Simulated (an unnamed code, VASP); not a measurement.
# Cross-check of Al48Cl47O48 (V_Cl) between VASP and the unnamed code

One calculation is typed for both programs; each brings its own data sets. How far apart do they land? The cell is taken from a series of runs on this material, whose earlier steps may have relaxed, scaled, displaced or heated it; both programs get it as it stands.

Main program and level: unnamed code; plane waves, with VASP 6.6.1 beside it; PBEsol.

## 1. Starting point

The cell holds 143 atoms: 48 Al, 47 Cl and 48 O. Cell: a = 12.555 Å, b = 10.914 Å, c = 16.575 Å, α = 90.0°, β = 90.0°, γ = 90.0°. It derives from AlClO (AlClO (Pmmn)). Nearest the centre at fractional (0.500, 0.667, 0.349): Al21 at 2.50 Å, Al33 at 2.51 Å, O131 at 2.61 Å, Cl69 at 3.14 Å, Cl92 at 3.14 Å, O112 at 3.23 Å, O116 at 3.23 Å, O124 at 3.23 Å.

## 2. The unnamed code: single point, PBEsol

The unnamed code runs on its default PAW (the set named soft_2) files.

With cell and atoms fixed, the geometry can't cause a difference; cores, projectors, grids and the points listed under the comparison can.

input.yaml

```yaml
crystal:
  lattice:
    - [12.55540489, 0.0, 0.0]
    - [0.0, 10.91360118, 0.0]
    - [0.0, 0.0, 16.57495399]
  atoms:
    - { symbol: Al, position: [0.12433552392, 0.00052616712, 0.44991545074] }
    - { symbol: Al, position: [0.00010990886, 0.16687553674, 0.04996775677] }
[... 6 atom lines left out ...]
    - { symbol: Cl, position: [0.00010938529, 0.00029179977, 0.84929614491] }
[... 3 atom lines left out ...]
    - { symbol: Al, position: [0.12433536924, 0.33283254112, 0.44991376533] }
[... 3 atom lines left out ...]
    - { symbol: O, position: [0.12499894949, 0.49987344496, 0.47702292511] }
[... 2 atom lines left out ...]
    - { symbol: Al, position: [0.00010174867, 0.49914360726, 0.55066031891] }
    - { symbol: Cl, position: [0.00011011872, 0.33344958667, 0.84929735803] }
[... 2 atom lines left out ...]
    - { symbol: O, position: [0.00010053437, 0.33334110379, 0.5235595626] }
    - { symbol: Al, position: [0.12305294714, 0.66668025084, 0.45088193166] }
[... 3 atom lines left out ...]
    - { symbol: O, position: [0.12499898398, 0.83348724116, 0.47702391147] }
    - { symbol: O, position: [0.00011052748, 0.66687492714, 0.02380977837] }
[... 1 atom line left out ...]
    - { symbol: Al, position: [0.00010047823, 0.83421558743, 0.55066129613] }
    - { symbol: Cl, position: [0.00011140764, 0.66686814273, 0.84926951449] }
    - { symbol: Cl, position: [0.12483350443, 0.83551827567, 0.6525262346] }
[... 1 atom line left out ...]
    - { symbol: O, position: [0.00010072238, 0.66668029681, 0.52457867473] }
[... 7 atom lines left out ...]
    - { symbol: Al, position: [0.24918896679, 0.16667988709, 0.55014061119] }
    - { symbol: Cl, position: [0.25014235999, 0.00016222631, 0.84933019044] }
[... 2 atom lines left out ...]
    - { symbol: O, position: [0.24918653708, 0.0012413168, 0.52371096557] }
[... 12 atom lines left out ...]
    - { symbol: Al, position: [0.3599322702, 0.66667953506, 0.45670386678] }
[... 3 atom lines left out ...]
    - { symbol: O, position: [0.37168543256, 0.83424525443, 0.47665724545] }
    - { symbol: O, position: [0.2500942237, 0.66687517915, 0.02382281759] }
[... 1 atom line left out ...]
    - { symbol: Al, position: [0.24736914125, 0.83661399512, 0.55167659168] }
    - { symbol: Cl, position: [0.25012994521, 0.66686939627, 0.849311982] }
    - { symbol: Cl, position: [0.37712141895, 0.82758353694, 0.64866563598] }
[... 1 atom line left out ...]
    - { symbol: O, position: [0.24575600663, 0.66668033395, 0.52622330088] }
    - { symbol: Al, position: [0.62656561946, 0.0007479585, 0.44941527567] }
[... 3 atom lines left out ...]
    - { symbol: O, position: [0.62503694379, 0.16668004776, 0.47542088529] }
    - { symbol: O, position: [0.50011039796, 0.00019856771, 0.02389913585] }
[... 1 atom line left out ...]
    - { symbol: Al, position: [0.50010053552, 0.16667976361, 0.54855659435] }
    - { symbol: Cl, position: [0.50011134877, 0.00019161809, 0.84933501761] }
[... 2 atom lines left out ...]
    - { symbol: O, position: [0.50010104837, -0.00020220517, 0.5216072541] }
[... 3 atom lines left out ...]
    - { symbol: Cl, position: [0.62500171896, 0.50035490478, 0.15161763177] }
[... 3 atom lines left out ...]
    - { symbol: Al, position: [0.50010055935, 0.49929347718, 0.54547893635] }
[... 7 atom lines left out ...]
    - { symbol: O, position: [0.6285156941, 0.83424546233, 0.47665669125] }
[... 3 atom lines left out ...]
    - { symbol: Cl, position: [0.5001119829, 0.66686986105, 0.84933109175] }
[... 7 atom lines left out ...]
    - { symbol: O, position: [0.87583135165, 0.16667989851, 0.47626382421] }
[... 3 atom lines left out ...]
    - { symbol: Cl, position: [0.75007865802, 0.00016320807, 0.84933139918] }
[... 2 atom lines left out ...]
    - { symbol: O, position: [0.75101471846, 0.00124137536, 0.52371040114] }
[... 3 atom lines left out ...]
    - { symbol: Cl, position: [0.8751698671, 0.50029726398, 0.1515031468] }
    - { symbol: O, position: [0.87520237367, 0.49987333525, 0.47702333827] }
[... 2 atom lines left out ...]
    - { symbol: Al, position: [0.75283486551, 0.49674345705, 0.55167597528] }
    - { symbol: Cl, position: [0.75007779416, 0.33357854257, 0.84933216126] }
    - { symbol: Cl, position: [0.87536986306, 0.49785215911, 0.65252583876] }
[... 1 atom line left out ...]
    - { symbol: O, position: [0.75101558772, 0.3321182314, 0.52370975484] }
[... 4 atom lines left out ...]
    - { symbol: O, position: [0.87520228773, 0.83348697136, 0.47702404978] }
[... 3 atom lines left out ...]
    - { symbol: Cl, position: [0.75009367681, 0.66686771866, 0.84931313973] }
[... 2 atom lines left out ...]
    - { symbol: O, position: [0.75444656013, 0.66668020772, 0.52622412059] }
  host:
    repeats: [4, 3, 2]
    atoms:
      - { symbol: Al, position: [0.5, 0.0, 0.90070797] }
      - { symbol: Al, position: [0.0, 0.5, 0.09929203] }
      - { symbol: Cl, position: [0.0, 0.0, 0.69836152] }
      - { symbol: Cl, position: [0.5, 0.5, 0.30163848] }
      - { symbol: O, position: [0.5, 0.5, 0.95323127] }
      - { symbol: O, position: [0.0, 0.0, 0.04676873] }
basis:
  ecutwfc: 420
  xc_grid: 2
hamiltonian:
  xc: pbesol
kpoints:
  mp_grid: { grid: [1, 1, 1] }
magnetization:
  spin_polarized: true
  initial_magnetization: 1
  spin_locking: { lock_magnetization: hard }
scf:
  occupations: { method: fermi_dirac, width: 0.01 }
  max_iter: 60
  n_extra_bands: 16
  lower_state_search: "off"
output:
  forces: true
checkpoint:
  read: "../exc.ground.q0_M1.run"
  write: "../exc0_q0_M1.ground.l1.25.run"
  compress: false
  write_wavefunctions: false
  write_every: 100000
```

On the command line:

```
dft run input.yaml --threads 4 --pin off --max-ram 15073MiB --backend cpu --events-out ev --progress --plain --runs-dir out
```

What it wrote:

```text
Warning: the atoms were moved onto the symmetric positions of the space group found under crystal.symmetry.tolerance 1.0e-5 (fractional; no operation is sought that the atoms, as they stand in a round, miss by more than twice it, and no atom is moved by as much as it), and the run uses the moved positions. Before a round's move an operation carried an atom to 2.14e-4 Å from where it should land, the largest such dist [...]
[...]
Free energy (F): -102174.314769 eV
Harris-Foulkes:  -102174.314769 eV  (|F-HF|=1.82e-8)
Internal energy: -102174.314769 eV  (E = F + TS)
E sigma→0 (E₀):  -102174.314769 eV
Fermi energy:    8.196020 (↑ 8.366909, ↓ 5.752439) eV
--- Per-component energies (eV) ---
  E_band       = -2142.506340
  E_kinetic    = 17400.825657
  E_local      = -48265.059344  (includes V_loc(G=0)·N_el)
  E_nonlocal   = 4112.970473
  E_hartree    = 19057.462830
  E_xc         = -10466.134244
  E_vxc        = -11723.976231  (∫ρ·V_xc dr)
  E_paw        = -59322.622556  (= ΣΔE_a)
  E_vpaw       = -1782.318247  (= ΣTr[D̂ρ^β])
  E_aug_tail   = 0.123830  (compensation charges beyond the density's cutoff)
  E_ewald      = -24698.180217
  E_core_change = 6.298802  (= ΣΔE_core)
  E_smearing   = -0.000000  (= −TS)
  E_closure    = -0.000000  (closes the sum)
  Σ components = -102174.314769   (vs F -102174.314769, Δ=0.00e0)
--- Forces (eV/Å), atoms counted from 1 ---
  atom   1  Al     0.09239884    -0.03388293    -0.02326398
  atom   2  Al     0.00000000    -0.00014197     0.07049692
  atom   3  Cl     0.00000000     0.00003889     0.02010276
  atom   4  Cl    -0.00482302     0.00008072    -0.06395357
  atom   5  O     -0.07515180     0.00000032     0.03689402
  atom   6  O      0.00000000     0.00447247    -0.02480900
  atom   7  Al     0.01653184    -0.00300811    -0.04193362
  atom   8  Al     0.00000000     0.00008818    -0.07159270
  atom   9  Cl     0.00000000    -0.00057792     0.05041126
  atom  10  Cl    -0.04461648    -0.00007934     0.01111035
  atom  11  O     -0.00649003     0.00005184     0.00897929
  atom  12  O      0.00000000     0.02442811     0.04158424
  atom  13  Al     0.09244391     0.03412282    -0.02321502
  atom  14  Al     0.00000000     0.00441394     0.08238911
  atom  15  Cl     0.00000000    -0.00020268     0.02013346
  atom  16  Cl    -0.00246367    -0.00174280    -0.07358978
  atom  17  O     -0.09729836    -0.06253245     0.07577764
  atom  18  O      0.00000000    -0.00446549    -0.02492696
  atom  19  Al     0.01654312     0.00276617    -0.04180441
  atom  20  Al     0.00000000     0.02380530    -0.07981351
  atom  21  Cl     0.00000000     0.00070870     0.05031956
  atom  22  Cl    -0.05021400    -0.00056140     0.01394943
  atom  23  O     -0.00637183    -0.00513494     0.00746094
  atom  24  O      0.00000000    -0.02443682     0.04153951
[...]
atom 136  O      0.09729345     0.06245777     0.07575677
  atom 137  O      0.02124910    -0.00000817    -0.02964947
  atom 138  Al    -0.02079858    -0.00008412    -0.04371409
  atom 139  Al    -0.25275291    -0.04252161    -0.15088655
  atom 140  Cl     0.00832386     0.00008840     0.05361359
  atom 141  Cl     0.05022118     0.00039922     0.01389605
  atom 142  O      0.00632600     0.00511813     0.00750667
  atom 143  O      0.29510270    -0.00004153     0.12446200
  max |Σ_I F_I| component: 7.93e-5 eV/Å
```

The job ended after 64 s (4 threads of Arm Neoverse V2, shared host; peak memory 5 GiB).

## 3. VASP: single point, PBEsol

The same cell, functional, mesh and smearing now go to VASP, with its own data sets.

Lines of VASP's logs that name or quote its potential files are left out.

INCAR

```
SYSTEM = Al48Cl47O48
PREC = Accurate
ENCUT = 520
EDIFF = 1E-06
NELM = 200
ISMEAR = -1
SIGMA = 0.01
LREAL = Auto
ALGO = Normal
GGA = PS
NBANDS = 480
ISPIN = 2
MAGMOM = 0 0 0 0 0 0 0 0 0 0 0 0 0 0 0 0 0 0 0 0 0.02 0 0 0 0 0 0 0 0 0 0 0 0.02 0 0 0 0 0 0 0 0 0 0 0 0 0 0 0 0 0 0 0 0 0 0 0 0 0 0 0 0 0 0 0 0 0 0 0 0.02 0 0 0 0 0 0 0 0 0 0 0 0 0 0 0 0 0 0 0 0 0 0 0.02 0 0 0 0 0 0 0 0 0 0 0 0 0 0 0 0 0 0 0 0.01 0 0 0 0.01 0 0 0 0 0 0 0 0.01 0 0 0 0.01 0 0 0.03 0 0 0 0 0 0 0 0 0 0 0 0
LORBIT = 11
LWAVE = .FALSE.
LCHARG = .FALSE.
ISIF = 2
NUPDOWN = 1
LASPH = .TRUE.
GGA_COMPAT = .FALSE.
```

POSCAR

```
Al48Cl47O48
1.0
   12.5554048925      0.0000000000      0.0000000000
    0.0000000000     10.9136011772      0.0000000000
    0.0000000000      0.0000000000     16.5749539890
Al Cl O
48 47 48
Direct
    0.1243355239      0.0005261671      0.4499154507
    0.0001099089      0.1668755367      0.0499677568
[... 6 atom lines left out ...]
    0.1230529471      0.6666802508      0.4508819317
[... 3 atom lines left out ...]
    0.3736360920      0.0007477090      0.4494163836
[... 3 atom lines left out ...]
    0.3736358988      0.3326111727      0.4494151288
[... 2 atom lines left out ...]
    0.2473689845      0.4967449972      0.5516750346
    0.3599322702      0.6666795351      0.4567038668
[... 2 atom lines left out ...]
    0.2473691412      0.8366139951      0.5516765917
    0.6265656195      0.0007479585      0.4494152757
[... 3 atom lines left out ...]
    0.6265657148      0.3326114066      0.4494152415
    0.5001102019      0.5002017526      0.0499717554
[... 1 atom line left out ...]
    0.5001005593      0.4992934772      0.5454789363
    0.6402731192      0.6666798785      0.4567079668
    0.5001094336      0.8335498459      0.0499688573
[... 1 atom line left out ...]
    0.5001006135      0.8340651782      0.5454791184
[... 7 atom lines left out ...]
    0.7528348655      0.4967434570      0.5516759753
    0.8771495245      0.6666795757      0.4508814160
[... 2 atom lines left out ...]
    0.7528345370      0.8366153287      0.5516759426
[... 12 atom lines left out ...]
    0.2494978360      0.0008294437      0.3487884879
[... 3 atom lines left out ...]
    0.2494983096      0.3325403438      0.3487876237
    0.3752185685      0.5003558476      0.1516173011
[... 1 atom line left out ...]
    0.3771214864      0.5057846219      0.6486647280
    0.2501561955      0.6666849160      0.3462603291
    0.3752174869      0.8333893791      0.1516154474
[... 1 atom line left out ...]
    0.3771214190      0.8275835369      0.6486656360
    0.5001006316      0.9923831900      0.3484972778
[... 3 atom lines left out ...]
    0.5001008882      0.3409861924      0.3484957608
    0.6250017190      0.5003549048      0.1516176318
[... 1 atom line left out ...]
    0.6230823834      0.5057845503      0.6486647276
    0.6250018691      0.8333897072      0.1516153199
[... 2 atom lines left out ...]
    0.7507037242      0.0008284226      0.3487879048
[... 3 atom lines left out ...]
    0.7507046475      0.3325408252      0.3487872426
[... 3 atom lines left out ...]
    0.7500383660      0.6666861799      0.3462609813
[... 7 atom lines left out ...]
    0.1249989495      0.4998734450      0.4770229251
[... 3 atom lines left out ...]
    0.1249989840      0.8334872412      0.4770239115
[... 7 atom lines left out ...]
    0.3716851174      0.4991138799      0.4766566521
[... 3 atom lines left out ...]
    0.3716854326      0.8342452544      0.4766572455
[... 2 atom lines left out ...]
    0.2457560066      0.6666803340      0.5262233009
[... 3 atom lines left out ...]
    0.5001010484      0.9997977948      0.5216072541
    0.6285168775      0.4991143387      0.4766560579
[... 2 atom lines left out ...]
    0.5001012745      0.3335622560      0.5216060653
    0.6285156941      0.8342454623      0.4766566913
    0.5001109983      0.6668754385      0.0238846470
[... 1 atom line left out ...]
    0.5001017105      0.6666796705      0.5065283707
[... 4 atom lines left out ...]
    0.8752023737      0.4998733352      0.4770233383
[... 3 atom lines left out ...]
    0.8752022877      0.8334869714      0.4770240498
[... 2 atom lines left out ...]
    0.7544465601      0.6666802077      0.5262241206
```

KPOINTS

```
Automatic mesh
0
Gamma
1 1 1
0 0 0
```

Potentials, in the order of the species: Al, Cl and O (PBE family, release 64).

On the command line:

```
export OMP_NUM_THREADS=3
mpirun -np 1 vasp_gam
```

What it wrote:

```text
[banner, memory and clock lines left out]
running    1 mpi-ranks, on    1 nodes
[...]
Offloading initialized ...    1 GPUs detected
[...]
|                                                                             |
|               ----> ADVICE to this user running VASP <----                  |
|                                                                             |
|     You enforced a specific xc type in the INCAR file but a different       |
|     [... a line on the potential file left out ...]
|     I HOPE YOU KNOW WHAT YOU ARE DOING!                                     |
|                                                                             |

 LDA part: xc-table for (Slater+PW92), standard interpolation
 POSCAR, INCAR and KPOINTS ok, starting setup
[...]
entering main loop
       N       E                     dE             d eps       ncg     rms          rms(c)
DAV:   1     0.744818114428E+04    0.74482E+04   -0.40857E+05  1928   0.151E+03
DAV:   2    -0.156733664211E+03   -0.76049E+04   -0.73623E+04  2480   0.338E+02
DAV:   3    -0.938618098598E+03   -0.78188E+03   -0.77716E+03  2280   0.119E+02
DAV:   4    -0.959744409878E+03   -0.21126E+02   -0.21025E+02  2320   0.213E+01
[...]
DAV:  18    -0.881690401426E+03   -0.38320E-05   -0.11863E-05  2240   0.616E-03    0.138E-02
DAV:  19    -0.881690399993E+03    0.14329E-05   -0.13590E-05  2256   0.663E-03    0.572E-03
DAV:  20    -0.881690400495E+03   -0.50124E-06   -0.33574E-06  1792   0.260E-03
   1 F= -.88169040E+03 E0= -.88169040E+03  d E =-.560295E-12  mag=     0.9968
```

From OUTCAR (step 3):

```text
 magnetization (x)
# of ion       s       p       d       tot
------------------------------------------
    1        0.001   0.000   0.000   0.001
    2        0.000   0.000   0.000   0.000
    3        0.000   0.000   0.000   0.000
    4        0.000   0.000   0.000   0.000
    5        0.001   0.000   0.000   0.001
    6        0.000   0.000   0.000   0.000
[...]
141        0.000  -0.000   0.000   0.000
  142        0.000  -0.000   0.000   0.000
  143        0.001   0.000   0.000   0.001
--------------------------------------------------
tot          0.190   0.101   0.000   0.290
```

The run ends at a pressure of 0.18 GPa, with forces up to 2.4 eV/Å.

## 4. Differences

Known differences besides the potentials themselves: VASP starts from the moments at which the unnamed code ended; the cutoff is 420 eV in the unnamed code and 520 eV in VASP (PREC = Accurate, projectors in real space); the unnamed code makes its cores anew for this functional, VASP keeps those of its PBE data sets. Total energies have different zeros and are not compared.

Both answers:

```
                             quantity  unnamed  VASP  difference
total moment, fixed by the input (μB)    1.00  1.00        0.00
```

Forces on 8 of the 143 atoms, those with the largest forces and the largest differences (eV/Å; atoms numbered as in POSCAR):

```
atom        unnamed x, y, z            VASP x, y, z
 Al1  0.092, -0.034, -0.023   0.092, -0.036, -0.051
Al21   1.954, 0.000, -1.338    1.967, 0.000, -1.372
Al32   0.000, 0.600, -0.415    0.000, 0.604, -0.394
Al33  -1.954, 0.000, -1.338   -1.966, 0.000, -1.373
Al36  0.000, -0.600, -0.415  -0.001, -0.603, -0.394
Cl69    0.003, 0.000, 0.451     0.002, 0.000, 0.458
Cl92   -0.003, 0.000, 0.451    -0.002, 0.000, 0.458
O131    0.000, 0.000, 1.666    -0.001, 0.000, 1.680
```

The forces differ by 8.5 meV/Å r.m.s., which is 4.1 % of the r.m.s. force of 0.208 eV/Å (both taken over all components).

## 5. Results

```json
{
 "r.m.s. force difference (single point, PBEsol)": "4.1 % of the r.m.s. force"
}
```

The r.m.s. force difference is 4.1 % of the r.m.s. force (single point, PBEsol), beyond the 3 % picked in this series as the mark of a large difference. How closely two codes agree says nothing of how well the functional describes the real material.

[Lines on the potential files, build, host, timing and source positions are cut from VASP's logs without a mark.]

[Logs are printed without paths, hosts, clocks, repeated set-up lines and the standing remarks that a program may print on its own settings, such as how far it seeks lower states.]

[Hosts, paths, dates, database ids (printed as entryN), source tags and the programs' standing remarks are cut or masked in the printed files.]

[VASP runs that did not converge can be left out without a line of their own.]
